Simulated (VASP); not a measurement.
# YbPd (Pm-3m) in VASP: single point with PBEsol

Aim: the single point of YbPd with PBEsol.

All numbers are computed with VASP 6.6.1; they aren't measurements. Logs are shortened: lines on timing, memory, paths and dates and some standing lists are left out, and cuts for length are marked.

## (1) The cell of the first run

Symmetry: Pm-3m, No. 221, cubic system. Conventional cell: a = 3.447 Å, b = 3.447 Å, c = 3.447 Å, α = 90.00°, β = 90.00°, γ = 90.00°. Yb (site symmetry m-3m) has 8 Pd at 2.99 Å and 6 Yb at 3.45 Å within 3.9 Å. Within 3.9 Å of Pd (site symmetry m-3m) lie 8 Yb at 2.99 Å and 6 Pd at 3.45 Å.

## (2) Single point, PBEsol

Contents of INCAR:

```
PREC = Accurate
ENCUT = 520
EDIFF = 1E-7
ISMEAR = -1
SIGMA = 0.15
LREAL = False
LASPH = True
NELM = 60
ALGO = Normal
ISIF = 2
LWAVE = False
LCHARG = True
GGA = PS
LELF = True
LVHAR = True
NBANDS = 24
```

Contents of KPOINTS:

```
regular mesh
0
Gamma
  8 8 8
```

Contents of POSCAR:

```
YbPd
1.0
    3.4470000000      0.0000000000      0.0000000000
    0.0000000000      3.4470000000      0.0000000000
    0.0000000000      0.0000000000      3.4470000000
Yb Pd
1 1
Direct
    0.5000000000      0.5000000000      0.5000000000
    0.0000000000      0.0000000000      0.0000000000
```

Potentials or basis: VASP PAW PBE potentials, release 64 (Yb, Pd).

The run is started by

```console
$ cat potpaw_PBE.64/Yb/POTCAR potpaw_PBE.64/Pd/POTCAR > POTCAR
$ mpirun -np 1 vasp_std > vasp.out
```

OUTCAR:

```text
PREC = Accurate
   ENCUT = 520
   EDIFF = 1E-7
   ISMEAR = -1
   LREAL = False
   LASPH = True
   NELM = 60
   ISIF = 2
   GGA = PS

 ion  position               nearest neighbor table
   1  0.500  0.500  0.500-   2 2.99   2 2.99   2 2.99   2 2.99   2 2.99   2 2.99   2 2.99   2 2.99

   2  0.000  0.000  0.000-   1 2.99   1 2.99   1 2.99   1 2.99   1 2.99   1 2.99   1 2.99   1 2.99

  LATTYP: Found a simple cubic cell.
 ALAT       =     3.4470000000

  Lattice vectors:

 A1 = (   3.4470000000,   0.0000000000,   0.0000000000)
 A2 = (   0.0000000000,   3.4470000000,   0.0000000000)
 A3 = (   0.0000000000,   0.0000000000,   3.4470000000)

Analysis of symmetry for initial positions (statically):
=====================================================================
 Subroutine PRICEL returns:
 Original cell was already a primitive cell.

 Routine SETGRP: Setting up the symmetry group for a
 simple cubic supercell.

 Subroutine GETGRP returns: Found 48 space group operations
[... 9 lines left out ...]

 Routine SETGRP: Setting up the symmetry group for a
 simple cubic supercell.

 Subroutine GETGRP returns: Found 48 space group operations
[... 11 lines left out ...]
                                     Primitive cell

  volume of cell :      40.9566

  direct lattice vectors                    reciprocal lattice vectors
     3.447000000  0.000000000  0.000000000     0.290107340  0.000000000  0.000000000
     0.000000000  3.447000000  0.000000000     0.000000000  0.290107340  0.000000000
     0.000000000  0.000000000  3.447000000     0.000000000  0.000000000  0.290107340

  length of vectors
     3.447000000  3.447000000  3.447000000     0.290107340  0.290107340  0.290107340

  position of ions in fractional coordinates (direct lattice)
     0.500000000  0.500000000  0.500000000
     0.000000000  0.000000000  0.000000000

  ion indices of the primitive-cell ions
   primitive index   ion index
                 1           1
                 2           2

----------------------------------------------------------------------------------------

 KPOINTS: regular mesh

Automatic generation of k-mesh.
 Grid dimensions read from file:
 generate k-points for:    8    8    8

 Generating k-lattice:

  Cartesian coordinates                     Fractional coordinates (reciprocal lattice)
     0.036263417  0.000000000  0.000000000     0.125000000  0.000000000  0.000000000
     0.000000000  0.036263417  0.000000000     0.000000000  0.125000000  0.000000000
     0.000000000  0.000000000  0.036263417     0.000000000  0.000000000  0.125000000

  Length of vectors
     0.036263417  0.036263417  0.036263417

  Shift w.r.t. Gamma in fractional coordinates (k-lattice)
     0.000000000  0.000000000  0.000000000

 Subroutine IBZKPT returns following result:
 ===========================================

 Found     35 irreducible k-points:

 Following reciprocal coordinates:
            Coordinates               Weight
  0.000000  0.000000  0.000000      1.000000
  0.125000  0.000000  0.000000      6.000000
  0.250000  0.000000  0.000000      6.000000
  0.375000  0.000000  0.000000      6.000000
  0.500000  0.000000  0.000000      3.000000
  0.125000  0.125000  0.000000     12.000000
[... 16 lines left out ...]
  0.375000  0.375000  0.125000     24.000000
  0.500000  0.375000  0.125000     24.000000
 [... further k-points ...]
   k-points           NKPTS =     35   k-points in BZ     NKDIM =     35   number of bands    NBANDS=     24
   number of dos      NEDOS =    301   number of ions     NIONS =      2
   total plane-waves  NPLWV =  21952
   dimension x,y,z NGX =    28 NGY =   28 NGZ =   28
   dimension x,y,z NGXF=    56 NGYF=   56 NGZF=   56
   ions per type =               1   1
   NGX,Y,Z   is equivalent  to a cutoff of  13.50, 13.50, 13.50 a.u.
   NGXF,Y,Z  is equivalent  to a cutoff of  27.01, 27.01, 27.01 a.u.
 SYSTEM =  unknown system
   PREC   = accura    normal or accurate (medium, high low for compatibility)
   ISTART =      0    job   : 0-new  1-cont  2-samecut
   ICHARG =      2    charge: 1-file 2-atom 10-const
   ISPIN  =      1    spin polarized calculation?
   LNONCOLLINEAR =      F non collinear calculations
   LSORBIT =      F    spin-orbit coupling
   LASPH  =      T    aspherical Exc in radial PAW
   ENCUT  =  520.0 eV  38.22 Ry    6.18 a.u.   6.41  6.41  6.41*2*pi/ulx,y,z
   NELM   =     60;   NELMIN=  2; NELMDL= -5     # of ELM steps
   EDIFF  = 0.1E-06   stopping-criterion for ELM
   LREAL  =      F    real-space projection
   EDIFFG = 0.1E-05   stopping-criterion for IOM
   NSW    =      0    number of steps for IOM
   IBRION =     -1    ionic relax: 0-MD 1-quasi-New 2-CG
   NFREE  =      0    steps in history (QN), initial steepest desc. (CG)
   ISIF   =      2    stress and relaxation
   ISYM   =      2    0-nonsym 1-usesym 2-fastsym
   POTIM  = 0.5000    time-step for ionic-motion
   TEBEG  =    0.0;   TEEND  =   0.0 temperature during run
   PSTRESS=    0.0 pullay stress
   NELECT =      34.0000    total number of electrons
   NUPDOWN=      -1.0000    fix difference up-down
   EMIN   =  10.00;   EMAX   =-10.00  energy-range for DOS
   EFERMI =   0.00;   METHOD = LEGACY
   ISMEAR =    -1;   SIGMA  =   0.15  broadening in eV -4-tet -1-fermi 0-gaus
   EFERMI_NEDOS =   21; number of points for ismear=-14 and -15
   IALGO  =     38    algorithm
   IMIX   =      4    mixing-type and parameters
     AMIX     =   0.40;   BMIX     =  1.00
     AMIX_MAG =   1.60;   BMIX_MAG =  1.00
  volume/ion in A,a.u.               =      20.48       138.19
  Fermi-wavevector in a.u.,A,eV,Ry     =   1.538603  2.907538 32.209053  2.367299
  Thomas-Fermi vector in A             =   2.644948
   LORBIT       =      0    0 simple, 1 ext, 2 COOP (PROOUT), +10 PAW based schemes
   GGA     = PS    functional components
   LHFCALC =     F    Hartree Fock is set to
   AEXX    =    0.0000 exact exchange contribution
   IVDW    =     0    specifies the selected vdW correction
   LEPSILON=     F    determine dielectric tensor
   LRPA    =     F    only Hartree local field effects (RPA)
 non-spin polarized calculation
  energy-cutoff  :      520.00
  volume of cell :       40.96
 maximum number of plane-waves:      1141
 NGX is ok and might be reduce to    28
   NGX = 13   NGY = 13   NGZ = 13

 number of electron      33.9999988 magnetization

 Free energy of the ion-electron system (eV)
  ---------------------------------------------------
  ext. energy  EPLUGINS =         0.00000000
  ---------------------------------------------------
  free energy    TOTEN  =       -11.54111478 eV

  energy without entropy =      -11.26720778  energy(sigma->0) =      -11.40416128

 E-fermi :   5.0676     XC(G=0): -11.9346

 val. band max:        5.0556827356   @ k =   0.5000   0.3750   0.3750
 cond. band min:       5.3503294082   @ k =   0.5000   0.3750   0.2500
 fundamental gap:      0.2946466726
 Fermi energy:         5.0676455693

 k-point     1 :       0.0000    0.0000    0.0000
  band No.  band energies     occupation
      1     -46.4497      2.00000
      2     -18.5580      2.00000
      3     -18.5580      2.00000
      4     -18.5580      2.00000
      5      -1.2976      2.00000
      6       1.0409      2.00000
[... 16 lines left out ...]
     23      12.8554      0.00000
     24      12.8554      0.00000

 k-point     2 :       0.1250    0.0000    0.0000
  band No.  band energies     occupation
      1     -46.4474      2.00000
      2     -18.6181      2.00000
      3     -18.5542      2.00000
      4     -18.5542      2.00000
      5      -1.0086      2.00000
      6       1.1095      2.00000
[... 16 lines left out ...]
     23      12.1776      0.00000
     24      14.4713      0.00000

 k-point     3 :       0.2500    0.0000    0.0000
  band No.  band energies     occupation
      1     -46.4419      2.00000
      2     -18.7598      2.00000
      3     -18.5450      2.00000
      4     -18.5450      2.00000
      5      -0.2019      2.00000
      6       1.2856      2.00000
[... 16 lines left out ...]
     23      11.9645      0.00000
     24      16.4487      0.00000

 k-point     4 :       0.3750    0.0000    0.0000
  band No.  band energies     occupation
      1     -46.4364      2.00000
      2     -18.8972      2.00000
      3     -18.5358      2.00000
      4     -18.5358      2.00000
      5       0.9091      2.00000
      6       1.4800      2.00000
[... 16 lines left out ...]
     23      12.3886      0.00000
     24      17.8665      0.00000

 k-point     5 :       0.5000    0.0000    0.0000
  band No.  band energies     occupation
      1     -46.4341      2.00000
      2     -18.9530      2.00000
      3     -18.5319      2.00000
      4     -18.5319      2.00000
      5       1.5586      2.00000
      6       1.5671      2.00000
[... 16 lines left out ...]
     23      13.1840      0.00000
     24      17.6702      0.00000

 k-point     6 :       0.1250    0.1250    0.0000
  band No.  band energies     occupation
      1     -46.4451      2.00000
      2     -18.6191      2.00000
      3     -18.6075      2.00000
      4     -18.5501      2.00000
      5      -0.7356      2.00000
      6       1.2027      2.00000
[... 16 lines left out ...]
     23      12.8605      0.00000
     24      14.1383      0.00000
[... 379 lines left out ...]
 k-point    21 :       0.3750    0.2500    0.1250
  band No.  band energies     occupation
      1     -46.4270      2.00000
      2     -18.8595      2.00000
      3     -18.7130      2.00000
      4     -18.5713      2.00000
      5       1.1859      2.00000
      6       1.5906      2.00000
[... 16 lines left out ...]
     23      13.6074      0.00000
     24      15.3119      0.00000

 k-point    22 :       0.5000    0.2500    0.1250
  band No.  band energies     occupation
      1     -46.4248      2.00000
      2     -18.9118      2.00000
      3     -18.7065      2.00000
      4     -18.5661      2.00000
      5       1.3484      2.00000
      6       1.5037      2.00000
[... 16 lines left out ...]
     23      13.4958      0.00000
     24      15.7739      0.00000

 k-point    23 :       0.3750    0.3750    0.1250
  band No.  band energies     occupation
      1     -46.4219      2.00000
      2     -18.8432      2.00000
      3     -18.8341      2.00000
      4     -18.5580      2.00000
      5       1.1512      2.00000
      6       1.4027      2.00000
[... 16 lines left out ...]
     23      13.6930      0.00000
     24      14.8324      0.00000

 k-point    24 :       0.5000    0.3750    0.1250
  band No.  band energies     occupation
      1     -46.4198      2.00000
      2     -18.8896      2.00000
      3     -18.8301      2.00000
      4     -18.5525      2.00000
      5       1.1276      2.00000
      6       1.3143      2.00000
[... 16 lines left out ...]
     23      13.5472      0.00000
     24      14.9167      0.00000

 [... further k-points ...]
[... 5 lines left out ...]
  --------------------------------------------------------------------------------------
  -------------------------------------------------------------------------------------
  Total       -0.2748991     -0.2748991     -0.2748991      0.0000000      0.0000000      0.0000000
  in kB      -10.7537524    -10.7537524    -10.7537524      0.0000000      0.0000000      0.0000000
  external PRESSURE =     -10.7537524 kB  Pullay stress =       0.0000000 kB

 VOLUME and BASIS-vectors are now :
 -----------------------------------------------------------------------------
  energy-cutoff  :      520.00
  volume of cell :       40.96
      direct lattice vectors                 reciprocal lattice vectors
     3.447000000  0.000000000  0.000000000     0.290107340  0.000000000  0.000000000
     0.000000000  3.447000000  0.000000000     0.000000000  0.290107340  0.000000000
     0.000000000  0.000000000  3.447000000     0.000000000  0.000000000  0.290107340

 POSITION                                       TOTAL-FORCE (eV/Angst)
 -----------------------------------------------------------------------------------
      1.72350      1.72350      1.72350         0.000000      0.000000      0.000000
      0.00000      0.00000      0.00000         0.000000      0.000000      0.000000
 -----------------------------------------------------------------------------------
    total drift:                                0.000000      0.000000      0.000000

  FREE ENERGIE OF THE ION-ELECTRON SYSTEM (eV)
  ---------------------------------------------------
  free  energy   TOTEN  =       -11.5411147784 eV

  energy  without entropy=      -11.2672077769  energy(sigma->0) =      -11.40416128
```

Run time: 83 s. Hardware: 1 thread of Intel Xeon Platinum 8259CL at 2.50GHz (Skylake/Cascade Lake), shared host; peak memory 0.19 GiB.

Results:

```yaml
Free_energy: -11.5411 eV
Pressure: -1.1 GPa
Band_gap_on_the_k_mesh: zero (band 17 reaches 4.89 eV, above the bottom of band 18 at 4.64 eV)
```

Levels at points of the mesh, in eV from the Fermi level:
| k point | band 14 | band 15 | band 16 | band 17 | band 18 | band 19 | band 20 | band 21 |
| --- | --- | --- | --- | --- | --- | --- | --- | --- |
| (0.00, 0.00, 0.00) | -0.61 | -0.61 | -0.61 | -0.57 | 2.63 | 2.63 | 7.20 | 7.20 |
| (0.50, 0.00, 0.00) | -0.52 | -0.48 | -0.48 | -0.43 | -0.23 | 1.50 | 3.31 | 3.31 |
| (0.50, 0.50, 0.00) | -0.62 | -0.54 | -0.53 | -0.32 | 1.62 | 1.62 | 2.99 | 6.08 |
| (0.50, 0.50, 0.50) | -0.55 | -0.55 | -0.55 | -0.43 | -0.43 | -0.43 | 4.67 | 8.47 |

Caveat: the PAW data sets were made with another functional, which shifts forces and pressure a little; spin-orbit coupling is left out, which moves the levels of the heavy elements; without U or exact exchange the f levels are misplaced, which can shift volumes. Spin polarisation is off, so any magnetic state and its effect on volume and gap are missing.
